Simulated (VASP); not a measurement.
# W3N4 (Pm-3m) in VASP: further runs

Runs on W3N4. Level: PBE. Tasks: single point, relaxation of cell and atoms.

Everything below comes from runs of VASP 6.6.1. Logs are shortened: lines on timing, memory, paths and dates and some standing lists are left out, and cuts for length are marked.

## Step 1: The crystal as given

The structure is cubic, space group Pm-3m (No. 221). Conventional cell: a = 4.185 Å, b = 4.185 Å, c = 4.185 Å, α = 90.00°, β = 90.00°, γ = 90.00°. W (site symmetry 4/mmm) has 6 N at 2.09 Å as nearest neighbours. Around N (site symmetry m-3m) lie 6 W at 2.09 Å. Around N (site symmetry 4/mmm) lie 4 W at 2.09 Å.

## Step 2: Single point, PBE

Input file INCAR:

```
SYSTEM = W3N4
PREC = Accurate
ENCUT = 520
EDIFF = 1E-6
ISMEAR = 0
SIGMA = 0.1
LREAL = .FALSE.
LASPH = .TRUE.
NELM = 80
ALGO = Normal
ISIF = 2
LWAVE = .FALSE.
LCHARG = .FALSE.
GGA = PE
NBANDS = 40
```

Input file KPOINTS:

```
Automatic mesh
0
G
  8 8 8
  0 0 0
```

Input file POSCAR:

```
W3N4
1.0
    4.1853970216      0.0000000000      0.0000000000
    0.0000000000      4.1853970216      0.0000000000
    0.0000000000      0.0000000000      4.1853970216
W N
3 4
Direct
    0.5000000000      0.5000000000      0.0000000000
    0.0000000000      0.5000000000      0.5000000000
    0.5000000000      0.0000000000      0.5000000000
    0.5000000000      0.5000000000      0.5000000000
    0.5000000000      0.0000000000      0.0000000000
    0.0000000000      0.5000000000      0.0000000000
    0.0000000000      0.0000000000      0.5000000000
```

Potentials or basis: VASP PAW PBE potentials, release 64 (W_sv, N).

Launch:

```console
cat potpaw_PBE.64/W_sv/POTCAR potpaw_PBE.64/N/POTCAR > POTCAR
mpirun -np 1 vasp_std > vasp.out
```

OUTCAR:

```text
SYSTEM = W3N4
   PREC = Accurate
   ENCUT = 520
   EDIFF = 1E-6
   ISMEAR = 0
   LREAL = .FALSE.
   LASPH = .TRUE.
   NELM = 80
   ISIF = 2
   GGA = PE

 ion  position               nearest neighbor table
   1  0.500  0.500  0.000-   4 2.09   5 2.09   6 2.09   4 2.09   5 2.09   6 2.09   3 2.96   3 2.96
                             3 2.96   2 2.96   3 2.96   2 2.96   2 2.96   2 2.96
   2  0.000  0.500  0.500-   4 2.09   6 2.09   7 2.09   6 2.09   7 2.09   4 2.09   3 2.96   3 2.96
                             1 2.96   1 2.96   3 2.96   1 2.96   1 2.96   3 2.96
   3  0.500  0.000  0.500-   4 2.09   5 2.09   7 2.09   5 2.09   4 2.09   7 2.09   2 2.96   1 2.96
                             2 2.96   1 2.96   1 2.96   2 2.96   1 2.96   2 2.96
   4  0.500  0.500  0.500-   1 2.09   2 2.09   3 2.09   1 2.09   3 2.09   2 2.09
   5  0.500  0.000  0.000-   1 2.09   3 2.09   3 2.09   1 2.09
   6  0.000  0.500  0.000-   1 2.09   2 2.09   2 2.09   1 2.09
   7  0.000  0.000  0.500-   2 2.09   3 2.09   2 2.09   3 2.09

  LATTYP: Found a simple cubic cell.
 ALAT       =     4.1853970216

  Lattice vectors:

 A1 = (   4.1853970216,   0.0000000000,   0.0000000000)
 A2 = (   0.0000000000,   4.1853970216,   0.0000000000)
 A3 = (   0.0000000000,   0.0000000000,   4.1853970216)

Analysis of symmetry for initial positions (statically):
=====================================================================
 Subroutine PRICEL returns:
 Original cell was already a primitive cell.

 Routine SETGRP: Setting up the symmetry group for a
 simple cubic supercell.

 Subroutine GETGRP returns: Found 48 space group operations
 (whereof 48 operations were pure point group operations)
 out of a pool of 48 trial point group operations.

The static configuration has the point symmetry O_h .

Analysis of symmetry for dynamics (positions and initial velocities):
=====================================================================
 Subroutine PRICEL returns:
 Original cell was already a primitive cell.

 Routine SETGRP: Setting up the symmetry group for a
 simple cubic supercell.

 Subroutine GETGRP returns: Found 48 space group operations
 (whereof 48 operations were pure point group operations)
 out of a pool of 48 trial point group operations.

The dynamic configuration has the point symmetry O_h .

 Subroutine INISYM returns: Found 48 space group operations
 (whereof 48 operations are pure point group operations),
 and found     1 'primitive' translations

----------------------------------------------------------------------------------------

                                     Primitive cell

  volume of cell :      73.3179

  direct lattice vectors                    reciprocal lattice vectors
     4.185397022  0.000000000  0.000000000     0.238925960  0.000000000  0.000000000
     0.000000000  4.185397022  0.000000000     0.000000000  0.238925960  0.000000000
     0.000000000  0.000000000  4.185397022     0.000000000  0.000000000  0.238925960

  length of vectors
     4.185397022  4.185397022  4.185397022     0.238925960  0.238925960  0.238925960

  position of ions in fractional coordinates (direct lattice)
     0.500000000  0.500000000  0.000000000
     0.000000000  0.500000000  0.500000000
     0.500000000  0.000000000  0.500000000
     0.500000000  0.500000000  0.500000000
     0.500000000  0.000000000  0.000000000
     0.000000000  0.500000000  0.000000000
     0.000000000  0.000000000  0.500000000

  ion indices of the primitive-cell ions
   primitive index   ion index
                 1           1
                 2           2
                 3           3
                 4           4
                 5           5
                 6           6
                 7           7

----------------------------------------------------------------------------------------

 KPOINTS: Automatic mesh

Automatic generation of k-mesh.
 Grid dimensions read from file:
 generate k-points for:    8    8    8

 Generating k-lattice:

  Cartesian coordinates                     Fractional coordinates (reciprocal lattice)
     0.029865745  0.000000000  0.000000000     0.125000000  0.000000000  0.000000000
     0.000000000  0.029865745  0.000000000     0.000000000  0.125000000  0.000000000
     0.000000000  0.000000000  0.029865745     0.000000000  0.000000000  0.125000000

  Length of vectors
     0.029865745  0.029865745  0.029865745

  Shift w.r.t. Gamma in fractional coordinates (k-lattice)
     0.000000000  0.000000000  0.000000000

 Subroutine IBZKPT returns following result:
 ===========================================

 Found     35 irreducible k-points:

 Following reciprocal coordinates:
            Coordinates               Weight
  0.000000  0.000000  0.000000      1.000000
  0.125000  0.000000  0.000000      6.000000
  0.250000  0.000000  0.000000      6.000000
  0.375000  0.000000  0.000000      6.000000
  0.500000  0.000000  0.000000      3.000000
  0.125000  0.125000  0.000000     12.000000
[... 16 lines left out ...]
  0.375000  0.375000  0.125000     24.000000
  0.500000  0.375000  0.125000     24.000000
 [... further k-points ...]
   k-points           NKPTS =     35   k-points in BZ     NKDIM =     35   number of bands    NBANDS=     40
   number of dos      NEDOS =    301   number of ions     NIONS =      7
   total plane-waves  NPLWV =  32768
   dimension x,y,z NGX =    32 NGY =   32 NGZ =   32
   dimension x,y,z NGXF=    64 NGYF=   64 NGZF=   64
   ions per type =               3   4
   NGX,Y,Z   is equivalent  to a cutoff of  12.71, 12.71, 12.71 a.u.
   NGXF,Y,Z  is equivalent  to a cutoff of  25.42, 25.42, 25.42 a.u.
 SYSTEM =  W3N4
   PREC   = accura    normal or accurate (medium, high low for compatibility)
   ISTART =      0    job   : 0-new  1-cont  2-samecut
   ICHARG =      2    charge: 1-file 2-atom 10-const
   ISPIN  =      1    spin polarized calculation?
   LNONCOLLINEAR =      F non collinear calculations
   LSORBIT =      F    spin-orbit coupling
   LASPH  =      T    aspherical Exc in radial PAW
   ENCUT  =  520.0 eV  38.22 Ry    6.18 a.u.   7.78  7.78  7.78*2*pi/ulx,y,z
   NELM   =     80;   NELMIN=  2; NELMDL= -5     # of ELM steps
   EDIFF  = 0.1E-05   stopping-criterion for ELM
   LREAL  =      F    real-space projection
   EDIFFG = 0.1E-04   stopping-criterion for IOM
   NSW    =      0    number of steps for IOM
   IBRION =     -1    ionic relax: 0-MD 1-quasi-New 2-CG
   NFREE  =      0    steps in history (QN), initial steepest desc. (CG)
   ISIF   =      2    stress and relaxation
   ISYM   =      2    0-nonsym 1-usesym 2-fastsym
   POTIM  = 0.5000    time-step for ionic-motion
   TEBEG  =    0.0;   TEEND  =   0.0 temperature during run
   PSTRESS=    0.0 pullay stress
   NELECT =      62.0000    total number of electrons
   NUPDOWN=      -1.0000    fix difference up-down
   EMIN   =  10.00;   EMAX   =-10.00  energy-range for DOS
   EFERMI =   0.00;   METHOD = LEGACY
   ISMEAR =     0;   SIGMA  =   0.10  broadening in eV -4-tet -1-fermi 0-gaus
   EFERMI_NEDOS =   21; number of points for ismear=-14 and -15
   IALGO  =     38    algorithm
   IMIX   =      4    mixing-type and parameters
     AMIX     =   0.40;   BMIX     =  1.00
     AMIX_MAG =   1.60;   BMIX_MAG =  1.00
  volume/ion in A,a.u.               =      10.47        70.68
  Fermi-wavevector in a.u.,A,eV,Ry     =   1.548111  2.925505 32.608367  2.396647
  Thomas-Fermi vector in A             =   2.653108
   LORBIT       =      0    0 simple, 1 ext, 2 COOP (PROOUT), +10 PAW based schemes
   GGA     = PE    functional components
   LHFCALC =     F    Hartree Fock is set to
   AEXX    =    0.0000 exact exchange contribution
   IVDW    =     0    specifies the selected vdW correction
   LEPSILON=     F    determine dielectric tensor
   LRPA    =     F    only Hartree local field effects (RPA)
 non-spin polarized calculation
 Gauss-broadening in eV      SIGMA  =   0.10
  energy-cutoff  :      520.00
  volume of cell :       73.32
 maximum number of plane-waves:      2000
 NGX is ok and might be reduce to    32
   NGX = 15   NGY = 15   NGZ = 15

 number of electron      62.0000000 magnetization

 Free energy of the ion-electron system (eV)
  ---------------------------------------------------
  ext. energy  EPLUGINS =         0.00000000
  ---------------------------------------------------
  free energy    TOTEN  =       -72.49867489 eV

  energy without entropy =      -72.47052504  energy(sigma->0) =      -72.48459997

 E-fermi :  10.9376     XC(G=0): -13.1203

 val. band max:       10.9220682787   @ k =   0.3750   0.3750   0.0000
 cond. band min:      10.9472334565   @ k =   0.3750   0.3750   0.1250
 fundamental gap:      0.0251651777
 Fermi energy:        10.9376047600

 k-point     1 :       0.0000    0.0000    0.0000
  band No.  band energies     occupation
      1     -64.8730      2.00000
      2     -64.8017      2.00000
      3     -64.8017      2.00000
      4     -29.5052      2.00000
      5     -29.5052      2.00000
      6     -29.5052      2.00000
[... 32 lines left out ...]
     39      13.6294      0.00000
     40      13.6294      0.00000

 k-point     2 :       0.1250    0.0000    0.0000
  band No.  band energies     occupation
      1     -64.8706      2.00000
      2     -64.8041      2.00000
      3     -64.8017      2.00000
      4     -29.4942      2.00000
      5     -29.4942      2.00000
      6     -29.4886      2.00000
[... 32 lines left out ...]
     39      13.5195      0.00000
     40      13.6306      0.00000

 k-point     3 :       0.2500    0.0000    0.0000
  band No.  band energies     occupation
      1     -64.8639      2.00000
      2     -64.8107      2.00000
      3     -64.8017      2.00000
      4     -29.4655      2.00000
      5     -29.4655      2.00000
      6     -29.4412      2.00000
[... 853 lines left out ...]
  band No.  band energies     occupation
      1     -64.8389      2.00000
      2     -64.8217      2.00000
      3     -64.8149      2.00000
      4     -29.6627      2.00000
      5     -29.2960      2.00000
      6     -29.2711      2.00000
[... 32 lines left out ...]
     39      15.1202      0.00000
     40      15.4137      0.00000

 k-point    24 :       0.5000    0.3750    0.1250
  band No.  band energies     occupation
      1     -64.8336      2.00000
      2     -64.8252      2.00000
      3     -64.8168      2.00000
      4     -29.6778      2.00000
      5     -29.3094      2.00000
      6     -29.2619      2.00000
[... 32 lines left out ...]
     39      15.1691      0.00000
     40      15.3137      0.00000

 [... further k-points ...]

------------------------ aborting loop because EDIFF is reached ----------------------------------------

  FORCE on cell =-STRESS in cart. coord.  units (eV):
  Direction    XX          YY          ZZ          XY          YZ          ZX
  --------------------------------------------------------------------------------------
  -------------------------------------------------------------------------------------
  Total        4.3208307      4.3208307      4.3208307     -0.0000000      0.0000000     -0.0000000
  in kB       94.4208374     94.4208374     94.4208374     -0.0000000      0.0000000     -0.0000000
  external PRESSURE =      94.4208374 kB  Pullay stress =       0.0000000 kB

 VOLUME and BASIS-vectors are now :
 -----------------------------------------------------------------------------
  energy-cutoff  :      520.00
  volume of cell :       73.32
      direct lattice vectors                 reciprocal lattice vectors
     4.185397022  0.000000000  0.000000000     0.238925960  0.000000000  0.000000000
     0.000000000  4.185397022  0.000000000     0.000000000  0.238925960  0.000000000
     0.000000000  0.000000000  4.185397022     0.000000000  0.000000000  0.238925960

 POSITION                                       TOTAL-FORCE (eV/Angst)
 -----------------------------------------------------------------------------------
      2.09270      2.09270      0.00000         0.000000      0.000000      0.000000
      0.00000      2.09270      2.09270         0.000000      0.000000      0.000000
      2.09270      0.00000      2.09270         0.000000      0.000000      0.000000
      2.09270      2.09270      2.09270         0.000000      0.000000      0.000000
      2.09270      0.00000      0.00000         0.000000      0.000000      0.000000
      0.00000      2.09270      0.00000         0.000000      0.000000      0.000000
      0.00000      0.00000      2.09270         0.000000      0.000000      0.000000
 -----------------------------------------------------------------------------------
    total drift:                                0.000000     -0.000000     -0.000000

  FREE ENERGIE OF THE ION-ELECTRON SYSTEM (eV)
  ---------------------------------------------------
  free  energy   TOTEN  =       -72.4986748869 eV

  energy  without entropy=      -72.4705250431  energy(sigma->0) =      -72.48459997
```

Wall time 46 s (1 thread of Intel Xeon 6975P-C (Granite Rapids), shared host); peak memory 0.22 GiB.

What came out:

* Free energy: -72.4987 eV
* Pressure: 9.4 GPa
* Band gap on the k mesh: none (metal or under the smearing width)

## Step 3: Single point, PBE

This run uses another cell than the first one, of 10.61 Å³/atom, 1.013 times its volume.

INCAR is that of step 2.

KPOINTS is that of step 2.

POSCAR, as its differences from that of step 2:

```diff
@@ -2,5 +2,5 @@
 1.0
-    4.1853970216      0.0000000000      0.0000000000
-    0.0000000000      4.1853970216      0.0000000000
-    0.0000000000      0.0000000000      4.1853970216
+    4.2039653945      0.0000000000      0.0000000000
+    0.0000000000      4.2039653945      0.0000000000
+    0.0000000000      0.0000000000      4.2039653945
 W N
```

Potentials or basis: VASP PAW PBE potentials, release 64 (W_sv, N).

Launch:

```console
cat potpaw_PBE.64/W_sv/POTCAR potpaw_PBE.64/N/POTCAR > POTCAR
mpirun -np 1 vasp_std > vasp.out
```

Wall time 59 s (1 thread of Intel Xeon 6975P-C (Granite Rapids), shared host); peak memory 0.22 GiB.

The run converged. Its results:

```yaml
Free_energy: -72.5420 eV
Pressure: 4.4 GPa
Band_gap_on_the_k_mesh: none (metal or under the smearing width)
```

Levels at points of the mesh, in eV from the Fermi level:
| k point | band 28 | band 29 | band 30 | band 31 | band 32 | band 33 | band 34 | band 35 |
| --- | --- | --- | --- | --- | --- | --- | --- | --- |
| (0.00, 0.00, 0.00) | -3.43 | -2.09 | -2.09 | -2.09 | -0.83 | -0.83 | -0.83 | -0.31 |
| (0.50, 0.00, 0.00) | -3.60 | -3.30 | -1.63 | -0.03 | -0.03 | -0.03 | 0.19 | 0.19 |
| (0.50, 0.50, 0.00) | -1.47 | -0.55 | 0.31 | 0.34 | 0.50 | 0.50 | 1.21 | 1.21 |
| (0.50, 0.50, 0.50) | -2.79 | 1.08 | 1.08 | 1.08 | 1.61 | 1.61 | 1.61 | 2.54 |

(Continued in part 2 of 2.)
